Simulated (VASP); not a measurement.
# GdSi2Rh2 with LDA + U: from relaxation to properties, part 2 of 9

What structure and properties does LDA + U give GdSi2Rh2, and how near are they to the measured ones? The start is a computed cell from the Materials Project.

VASP 6.6.1; LDA, DFT+U (Gd f 7 eV, Rh d 4 eV), spin-polarised from a ferromagnetic start; plane waves and PAW (Gd, Si, Rh_pv).

So far. Step 2 (First try): The fault in the input: ionic step far too long (POTIM = 3.0 and IBRION = 3). Lower POTIM, or use IBRION = 2.

## 3. Relaxing cell and atoms (LDA + U) (continued)

Parts of OUTCAR (step 3):

```text
ion  position               nearest neighbor table
   1  0.000  0.000  0.000-   2 3.12   2 3.12   2 3.12   3 3.12   2 3.12   3 3.12   3 3.12   3 3.12
                             5 3.22   4 3.22   5 3.22   4 3.22   4 3.22   4 3.22   5 3.22   5 3.22
   2  0.623  0.623  0.000-   5 2.39   4 2.39   4 2.39   5 2.39   3 2.47   1 3.12   1 3.12   1 3.12
                             1 3.12
   3  0.377  0.377  0.000-   4 2.39   5 2.39   5 2.39   4 2.39   2 2.47   1 3.12   1 3.12   1 3.12
                             1 3.12
   4  0.750  0.250  0.500-   3 2.39   2 2.39   3 2.39   2 2.39   5 2.87   5 2.87   5 2.87   5 2.87
                             1 3.22   1 3.22   1 3.22   1 3.22
   5  0.250  0.750  0.500-   3 2.39   2 2.39   3 2.39   2 2.39   4 2.87   4 2.87   4 2.87   4 2.87
                             1 3.22   1 3.22   1 3.22   1 3.22

  LATTYP: Found a body centered tetragonal cell.
 ALAT       =     4.0542423800
 C/A-ratio  =     2.4696937236

 Subroutine GETGRP returns: Found 16 space group operations
 (whereof 16 operations were pure point group operations)

The static configuration has the point symmetry D_4h.

 Found     40 irreducible k-points:

   k-points           NKPTS =     40   k-points in BZ     NKDIM =     40   number of bands    NBANDS=     37

   dimension x,y,z NGX =    40 NGY =   40 NGZ =   40
   dimension x,y,z NGXF=    80 NGYF=   80 NGZF=   80

   ENCUT  =  450.0 eV  33.07 Ry    5.75 a.u.   9.98  9.98  9.98*2*pi/ulx,y,z

   NELECT =      56.0000    total number of electrons

 k-points in reciprocal lattice and weights: Automatic mesh
   0.00000000  0.00000000  0.00000000       0.003
   0.14285714  0.00000000  0.00000000       0.023
   0.28571429 -0.00000000  0.00000000       0.023
   0.42857143  0.00000000  0.00000000       0.023
   0.14285714  0.14285714  0.00000000       0.023
   0.28571429  0.14285714  0.00000000       0.047
   0.42857143  0.14285714  0.00000000       0.047
  -0.42857143  0.14285714 -0.00000000       0.047
  -0.28571429  0.14285714 -0.00000000       0.047
[...]
-0.42857143  0.42857143  0.42857143       0.012
  -0.42857143 -0.42857143  0.42857143       0.006

atom =   1  type =  1  l = 3

 onsite density matrix

spin component  1

  0.9902  0.0000  0.0002 -0.0000 -0.0000  0.0000  0.0000
  0.0000  0.9905 -0.0000 -0.0000 -0.0000 -0.0000 -0.0000
  0.0002 -0.0000  0.9908  0.0000 -0.0000 -0.0000  0.0000
 -0.0000 -0.0000  0.0000  0.9911  0.0000 -0.0000 -0.0000
 -0.0000 -0.0000 -0.0000  0.0000  0.9908 -0.0000 -0.0002
  0.0000 -0.0000 -0.0000 -0.0000 -0.0000  0.9910 -0.0000
  0.0000 -0.0000  0.0000 -0.0000 -0.0002 -0.0000  0.9902

spin component  2

  0.0027  0.0000 -0.0006  0.0000 -0.0000 -0.0000  0.0000
  0.0000  0.0030 -0.0000 -0.0000 -0.0000  0.0000 -0.0000
 -0.0006 -0.0000  0.0038  0.0000 -0.0000 -0.0000  0.0000
  0.0000 -0.0000  0.0000  0.0030  0.0000  0.0000 -0.0000
 -0.0000 -0.0000 -0.0000  0.0000  0.0038  0.0000  0.0006
 -0.0000  0.0000 -0.0000  0.0000  0.0000  0.0045 -0.0000
  0.0000 -0.0000  0.0000 -0.0000  0.0006 -0.0000  0.0027

 occupancies and eigenvectors

  o =  0.0025  v =  0.0000  0.0000  0.0000  0.0000  0.0000  0.0000  0.0000  0.0002 -0.0000  0.0001  0.0000  0.4052  0.0000 -0.9142      0.0000  0.0000  0.0000  0.0000  0.0000  0.0000  0.0000  0.0000  0.0000  0.0000  0.0000  0.0000  0.0000  0.0000
  o =  0.0025  v =  0.0000  0.0000  0.0000  0.0000  0.0000  0.0000  0.0000  0.9142 -0.0000  0.4052 -0.0000 -0.0001  0.0000  0.0002      0.0000  0.0000  0.0000  0.0000  0.0000  0.0000  0.0000  0.0000  0.0000  0.0000  0.0000  0.0000  0.0000  0.0000
  o =  0.0030  v =  0.0000  0.0000  0.0000  0.0000  0.0000  0.0000  0.0000  0.0000  1.0000 -0.0000  0.0000  0.0000 -0.0000  0.0000      0.0000  0.0000  0.0000  0.0000  0.0000  0.0000  0.0000  0.0000  0.0000  0.0000  0.0000  0.0000  0.0000  0.0000
  o =  0.0030  v =  0.0000  0.0000  0.0000  0.0000  0.0000  0.0000  0.0000 -0.0000  0.0000 -0.0000 -1.0000 -0.0000  0.0000 -0.0000      0.0000  0.0000  0.0000  0.0000  0.0000  0.0000  0.0000  0.0000  0.0000  0.0000  0.0000  0.0000  0.0000  0.0000
  o =  0.0041  v =  0.0000  0.0000  0.0000  0.0000  0.0000  0.0000  0.0000 -0.4052  0.0000  0.9142  0.0000  0.0000  0.0000  0.0000      0.0000  0.0000  0.0000  0.0000  0.0000  0.0000  0.0000  0.0000  0.0000  0.0000  0.0000  0.0000  0.0000  0.0000
  o =  0.0041  v =  0.0000  0.0000  0.0000  0.0000  0.0000  0.0000  0.0000 -0.0000  0.0000  0.0000  0.0000 -0.9142 -0.0000 -0.4052      0.0000  0.0000  0.0000  0.0000  0.0000  0.0000  0.0000  0.0000  0.0000  0.0000  0.0000  0.0000  0.0000  0.0000
  o =  0.0045  v =  0.0000  0.0000  0.0000  0.0000  0.0000  0.0000  0.0000 -0.0000 -0.0000  0.0000 -0.0000  0.0000 -1.0000  0.0000      0.0000  0.0000  0.0000  0.0000  0.0000  0.0000  0.0000  0.0000  0.0000  0.0000  0.0000  0.0000  0.0000  0.0000
  o =  0.9901  v =  0.9481  0.0000 -0.3179  0.0000  0.0001 -0.0000  0.0002  0.0000  0.0000  0.0000  0.0000  0.0000  0.0000  0.0000      0.0000  0.0000  0.0000  0.0000  0.0000  0.0000  0.0000  0.0000  0.0000  0.0000  0.0000  0.0000  0.0000  0.0000
  o =  0.9901  v = -0.0002  0.0000  0.0001  0.0000  0.3179  0.0000  0.9481  0.0000  0.0000  0.0000  0.0000  0.0000  0.0000  0.0000      0.0000  0.0000  0.0000  0.0000  0.0000  0.0000  0.0000  0.0000  0.0000  0.0000  0.0000  0.0000  0.0000  0.0000
  o =  0.9905  v = -0.0000  1.0000 -0.0000  0.0000  0.0000 -0.0000 -0.0000  0.0000  0.0000  0.0000  0.0000  0.0000  0.0000  0.0000      0.0000  0.0000  0.0000  0.0000  0.0000  0.0000  0.0000  0.0000  0.0000  0.0000  0.0000  0.0000  0.0000  0.0000
  o =  0.9909  v =  0.0012  0.0000  0.0035 -0.0000  0.9481 -0.0000 -0.3178  0.0000  0.0000  0.0000  0.0000  0.0000  0.0000  0.0000      0.0000  0.0000  0.0000  0.0000  0.0000  0.0000  0.0000  0.0000  0.0000  0.0000  0.0000  0.0000  0.0000  0.0000
  o =  0.9909  v = -0.3178 -0.0000 -0.9481 -0.0000  0.0035 -0.0000 -0.0012  0.0000  0.0000  0.0000  0.0000  0.0000  0.0000  0.0000      0.0000  0.0000  0.0000  0.0000  0.0000  0.0000  0.0000  0.0000  0.0000  0.0000  0.0000  0.0000  0.0000  0.0000
  o =  0.9910  v = -0.0000  0.0000 -0.0000  0.0000  0.0000  1.0000 -0.0000  0.0000  0.0000  0.0000  0.0000  0.0000  0.0000  0.0000      0.0000  0.0000  0.0000  0.0000  0.0000  0.0000  0.0000  0.0000  0.0000  0.0000  0.0000  0.0000  0.0000  0.0000
  o =  0.9911  v =  0.0000 -0.0000  0.0000  1.0000  0.0000 -0.0000 -0.0000  0.0000  0.0000  0.0000  0.0000  0.0000  0.0000  0.0000      0.0000  0.0000  0.0000  0.0000  0.0000  0.0000  0.0000  0.0000  0.0000  0.0000  0.0000  0.0000  0.0000  0.0000

atom =   4  type =  3  l = 2

 onsite density matrix

spin component  1

  0.6442  0.0000 -0.0000 -0.0000  0.0000
  0.0000  0.7906 -0.0000 -0.0000  0.0000
[...]
o =  0.8244  v =  0.0000  0.0000 -0.0000 -0.0000 -1.0000  0.0000  0.0000  0.0000  0.0000  0.0000      0.0000  0.0000  0.0000  0.0000  0.0000  0.0000  0.0000  0.0000  0.0000  0.0000

atom =   5  type =  3  l = 2

 onsite density matrix

spin component  1

  0.6442  0.0000 -0.0000  0.0000  0.0000
  0.0000  0.7906  0.0000 -0.0000  0.0000
 -0.0000  0.0000  0.7324  0.0000  0.0000
  0.0000 -0.0000  0.0000  0.7906 -0.0000
  0.0000  0.0000  0.0000 -0.0000  0.8244

spin component  2

  0.6349  0.0000 -0.0000  0.0000 -0.0000
  0.0000  0.7879  0.0000 -0.0000  0.0000
 -0.0000  0.0000  0.7363  0.0000  0.0000
  0.0000 -0.0000  0.0000  0.7879 -0.0000
 -0.0000  0.0000  0.0000 -0.0000  0.8240

 occupancies and eigenvectors

  o =  0.6349  v =  0.0000  0.0000  0.0000  0.0000  0.0000  1.0000  0.0000  0.0000  0.0000  0.0000      0.0000  0.0000  0.0000  0.0000  0.0000  0.0000  0.0000  0.0000  0.0000  0.0000
  o =  0.6442  v =  1.0000  0.0000  0.0000  0.0000  0.0000  0.0000  0.0000  0.0000  0.0000  0.0000      0.0000  0.0000  0.0000  0.0000  0.0000  0.0000  0.0000  0.0000  0.0000  0.0000
  o =  0.7324  v =  0.0000 -0.0000  1.0000 -0.0000 -0.0000  0.0000  0.0000  0.0000  0.0000  0.0000      0.0000  0.0000  0.0000  0.0000  0.0000  0.0000  0.0000  0.0000  0.0000  0.0000
  o =  0.7363  v =  0.0000  0.0000  0.0000  0.0000  0.0000  0.0000  0.0000  1.0000  0.0000 -0.0000      0.0000  0.0000  0.0000  0.0000  0.0000  0.0000  0.0000  0.0000  0.0000  0.0000
  o =  0.7879  v =  0.0000  0.0000  0.0000  0.0000  0.0000  0.0000  0.6697  0.0000 -0.7426 -0.0000      0.0000  0.0000  0.0000  0.0000  0.0000  0.0000  0.0000  0.0000  0.0000  0.0000
  o =  0.7879  v =  0.0000  0.0000  0.0000  0.0000  0.0000  0.0000  0.7426 -0.0000  0.6697 -0.0000      0.0000  0.0000  0.0000  0.0000  0.0000  0.0000  0.0000  0.0000  0.0000  0.0000
  o =  0.7906  v =  0.0000 -0.6311 -0.0000 -0.7757  0.0000  0.0000  0.0000  0.0000  0.0000  0.0000      0.0000  0.0000  0.0000  0.0000  0.0000  0.0000  0.0000  0.0000  0.0000  0.0000
  o =  0.7906  v =  0.0000  0.7757 -0.0000 -0.6311 -0.0000  0.0000  0.0000  0.0000  0.0000  0.0000      0.0000  0.0000  0.0000  0.0000  0.0000  0.0000  0.0000  0.0000  0.0000  0.0000
  o =  0.8240  v =  0.0000  0.0000  0.0000  0.0000  0.0000  0.0000  0.0000  0.0000 -0.0000  1.0000      0.0000  0.0000  0.0000  0.0000  0.0000  0.0000  0.0000  0.0000  0.0000  0.0000
  o =  0.8244  v =  0.0000 -0.0000 -0.0000  0.0000 -1.0000  0.0000  0.0000  0.0000  0.0000  0.0000      0.0000  0.0000  0.0000  0.0000  0.0000  0.0000  0.0000  0.0000  0.0000  0.0000

 average (electrostatic) potential at core
       1 -36.4510       2 -79.7566       3 -79.7566       4 -72.7687       5 -72.7687

 E-fermi :   8.8902

 spin component 1
 k-point     1 :       0.0000    0.0000    0.0000
  band No.  band energies     occupation
    ...
     28       6.8918      1.00000
     29       6.9391      1.00000
     30       7.8774      1.00000
     31       7.8774      1.00000
     32       8.0424      1.00000
     33       8.9878      0.13664
     34      11.3008     -0.00000
     35      11.3008     -0.00000
     36      11.5002     -0.00000
     37      12.8829     -0.00000

 k-point     2 :       0.1429    0.0000    0.0000
  band No.  band energies     occupation
    ...
     28       6.7343      1.00000
     29       7.0918      1.00000
     30       7.4282      1.00000
     31       7.6603      1.00000
     32       8.1301      1.00000
     33       9.3429     -0.00312
     34      10.1649     -0.00000
     35      10.9238     -0.00000
     36      13.0506      0.00000
     37      13.2462      0.00000

 k-point     3 :       0.2857   -0.0000    0.0000
  band No.  band energies     occupation
    ...
     28       6.5180      1.00000
     29       6.6419      1.00000
     30       6.7864      1.00000
     31       7.3378      1.00000
     32       8.7635      0.93451
     33       9.0266      0.04650
     34      10.4719     -0.00000
     35      11.1487     -0.00000
     36      13.0969      0.00000
     37      13.6296      0.00000

 k-point     4 :       0.4286    0.0000    0.0000
  band No.  band energies     occupation
    ...
     28       5.8325      1.00000
     29       5.8553      1.00000
     30       6.4798      1.00000
     31       7.1265      1.00000
     32       8.6035      1.03048
     33      10.1489     -0.00000
     34      11.4808     -0.00000
     35      11.5550     -0.00000
     36      12.6494     -0.00000
     37      13.2180      0.00000

 k-point     5 :       0.1429    0.1429    0.0000
  band No.  band energies     occupation
    ...
     28       6.5830      1.00000
     29       6.9172      1.00000
     30       7.3613      1.00000
     31       7.9791      1.00000
     32       8.3966      1.00133
     33       9.4511     -0.00027
     34       9.6818     -0.00000
     35      12.0328     -0.00000
     36      12.3398     -0.00000
     37      13.3181      0.00000

 k-point     6 :       0.2857    0.1429    0.0000
  band No.  band energies     occupation
    ...
     28       6.1408      1.00000
     29       6.3070      1.00000
     30       7.0008      1.00000
     31       7.9118      1.00000
     32       8.7217      1.00018
     33       9.4363     -0.00039
     34      10.2713     -0.00000
     35      11.8326     -0.00000
     36      12.6274     -0.00000
     37      13.1965      0.00000

  Total        0.0337562      0.0337562     -0.0243636      0.0000000     -0.0000000      0.0000000
  in kB        0.6916362      0.6916362     -0.4991887      0.0000000     -0.0000000      0.0000000
  external PRESSURE =       0.2946946 kB  Pullay stress =       0.0000000 kB

  energy-cutoff  :      450.00
  volume of cell :       78.20
      direct lattice vectors                 reciprocal lattice vectors
    -1.992200293  1.992200293  4.925615319     0.000000000  0.250978780  0.101510160
     1.992200293 -1.992200293  4.925615319     0.250978780  0.000000000  0.101510160
     1.992200293  1.992200293 -4.925615319     0.250978780  0.250978780  0.000000000

 POSITION                                       TOTAL-FORCE (eV/Angst)
 -----------------------------------------------------------------------------------
      0.00000      0.00000      0.00000        -0.000000     -0.000000     -0.000000
      0.00000      0.00000      6.14698         0.000000      0.000000     -0.009354
      0.00000      0.00000      3.70425        -0.000000     -0.000000      0.009354
      0.00000      1.99220      2.46281        -0.000000     -0.000000     -0.000000
      1.99220      0.00000      2.46281        -0.000000     -0.000000     -0.000000
 -----------------------------------------------------------------------------------
    total drift:                               -0.000000     -0.000000     -0.000000

  FREE ENERGIE OF THE ION-ELECTRON SYSTEM (eV)
  ---------------------------------------------------
  free  energy   TOTEN  =       -38.8580206461 eV

  energy  without entropy=      -38.8537737955  energy(sigma->0) =      -38.85660503

 reached required accuracy - stopping structural energy minimisation

 total charge
# of ion       s       p       d       f       tot
--------------------------------------------------
    1        2.028   5.598   0.592   6.952  15.170
    2        0.757   0.911   0.000   0.000   1.668
    3        0.757   0.911   0.000   0.000   1.668
    4        0.389   6.356   7.492   0.000  14.236
    5        0.389   6.356   7.492   0.000  14.236
--------------------------------------------------
tot          4.321  20.131  15.575   6.952  46.979

 magnetization (x)
# of ion       s       p       d       f       tot
--------------------------------------------------
    1       -0.002  -0.061   0.093   6.906   6.936
    2       -0.004  -0.000   0.000   0.000  -0.004
    3       -0.004  -0.000   0.000   0.000  -0.004
    4       -0.002   0.001   0.011   0.000   0.010
    5       -0.002   0.001   0.011   0.000   0.010
--------------------------------------------------
tot         -0.014  -0.059   0.115   6.906   6.949

[... 6 further parts left out ...]
```

CONTCAR:

```
GdSi2Rh2
   1.00000000000000
    -1.9922002934198675    1.9922002934198675    4.9256153190283252
     1.9922002934198675   -1.9922002934198675    4.9256153190283252
     1.9922002934198675    1.9922002934198675   -4.9256153190283252
  Gd              Si              Rh
     1     2     2
Direct
     0.0000000000000000    0.0000000000000000    0.0000000000000000
     0.6239806994153808    0.6239806994153808    0.0000000000000000
     0.3760193005846191    0.3760193005846191    0.0000000000000000
     0.7500000000000000    0.2500000000000000    0.5000000000000000
     0.2500000000000000    0.7500000000000000    0.5000000000000000
```

The cell holds one magnetic atom, so no antiferromagnetic order fits into it. Experiment finds antiferromagnetic order in this phase (below 107 K, arxiv:1612.00781), so this ferromagnetic run describes another state. A U on the itinerant d states of such a compound is hard to justify; it moves the bands at the Fermi level and favours large moments. The PAW data sets were made with PBE, a small mismatch for LDA. The run keeps the 16 symmetry operations of its start, so it cannot find a distortion of lower symmetry.

Step by step:

```
step  energy less that of the first step (eV)  largest force (eV/Å)  pressure (GPa)  volume (Å³)
   1                                   0.0000                0.5127           -8.83        82.29
   2                                   0.2490                1.1789           19.53        71.95
   3                                  -0.1227                0.0001           -0.28        78.31
   4                                  -0.1228                0.0143           -0.06        78.21
   5                                  -0.1228                0.0264            0.14        78.13
   6                                  -0.1228                0.0099           -0.22        78.27
   7                                  -0.1228                0.0066           -0.06        78.21
   8                                  -0.1228                0.0083           -0.08        78.20
   9                                  -0.1228                0.0177            0.06        78.16
  10                                  -0.1228                0.0112            0.02        78.19
  11                                  -0.1228                0.0104            0.05        78.19
  12                                  -0.1228                0.0094            0.03        78.20
```

```
conventional cell, symmetrised  before  after  change
                         a (Å)   4.054  3.984  -1.7 %
                         b (Å)   4.054  3.984  -1.7 %
                         c (Å)  10.013  9.851  -1.6 %
              volume (Å³/atom)   16.46  15.64  -5.0 %
```

Final coordinates:

```
Gd Si Rh
1.0
    -1.99220    1.99220    4.92562
     1.99220   -1.99220    4.92562
     1.99220    1.99220   -4.92562
Gd Si Rh
1 2 2
Direct
  0.00000 0.00000 0.00000
  0.62398 0.62398 0.00000
  0.37602 0.37602 0.00000
  0.75000 0.25000 0.50000
  0.25000 0.75000 0.50000
```

Numbers from this step:

| Quantity | Value |
| --- | --- |
| electrons | 56 |
| bands | 37 |
| irreducible k-points | 40 |
| symmetry operations | 16 |
| free energy (TOTEN) | -38.86 eV |
| energy at zero smearing | -38.86 eV |
| Fermi energy | 8.890 eV |
| pressure | 0.02947 GPa |
| moment of the cell, from the last line of the log | 7.245 μB |
| metallic | yes |
| SCF cycles over all ionic steps | 112 |

Spin moment in the PAW sphere by atom:

```
atom  spin moment in the PAW sphere (μB)
 Gd1                                6.94
 Si2                                0.00
 Si3                                0.00
 Rh4                                0.01
 Rh5                                0.01
```

It ends with a largest force of 0.009 eV/Å and a pressure of 0.03 GPa.

Wall times in the study that this comes from, which may hold more runs than are used here (VASP, LDA+U, spin-polarised, GdSi2Rh2, 5 atoms, cutoff 450 eV), all on 4 MPI ranks of Intel Xeon Platinum 8259CL at 2.50GHz (Skylake/Cascade Lake), shared host:

| run | k-mesh | runs | wall time |
| --- | --- | --- | --- |
| cell relaxation | 7×7×7 | 2 | 4.5 to 11 min each |
| SCF | 7×7×7 | 1 | 2.2 min |
| SCF and bands | 7×7×7 | 1 | 6.4 min |
| SCF and DOS | 10×10×10 | 1 | 5 min |
| finite displacements | 11×11×11 | 1 | 78 min |
| SCF and field gradients | 7×7×7 | 1 | 1.9 min |
| SCF and optical response | 10×10×10 | 1 | 7.6 min |

(Part 2 of 9 ends here.)

[Lines on the potential files, build, host, timing and source positions are cut from VASP's logs without a mark.]

[Logs are printed without paths, hosts, clocks, repeated set-up lines and the standing remarks that a program may print on its own settings, such as how far it seeks lower states.]

[Hosts, paths, dates, database ids (printed as entryN), source tags and the programs' standing remarks are cut or masked in the printed files.]

[A measured line is paired with the nearest computed mode of its activity, which favours agreement.]

[In band tables of VASP the shares of atoms and orbitals are scaled to a sum of 1 inside the atoms' spheres.]
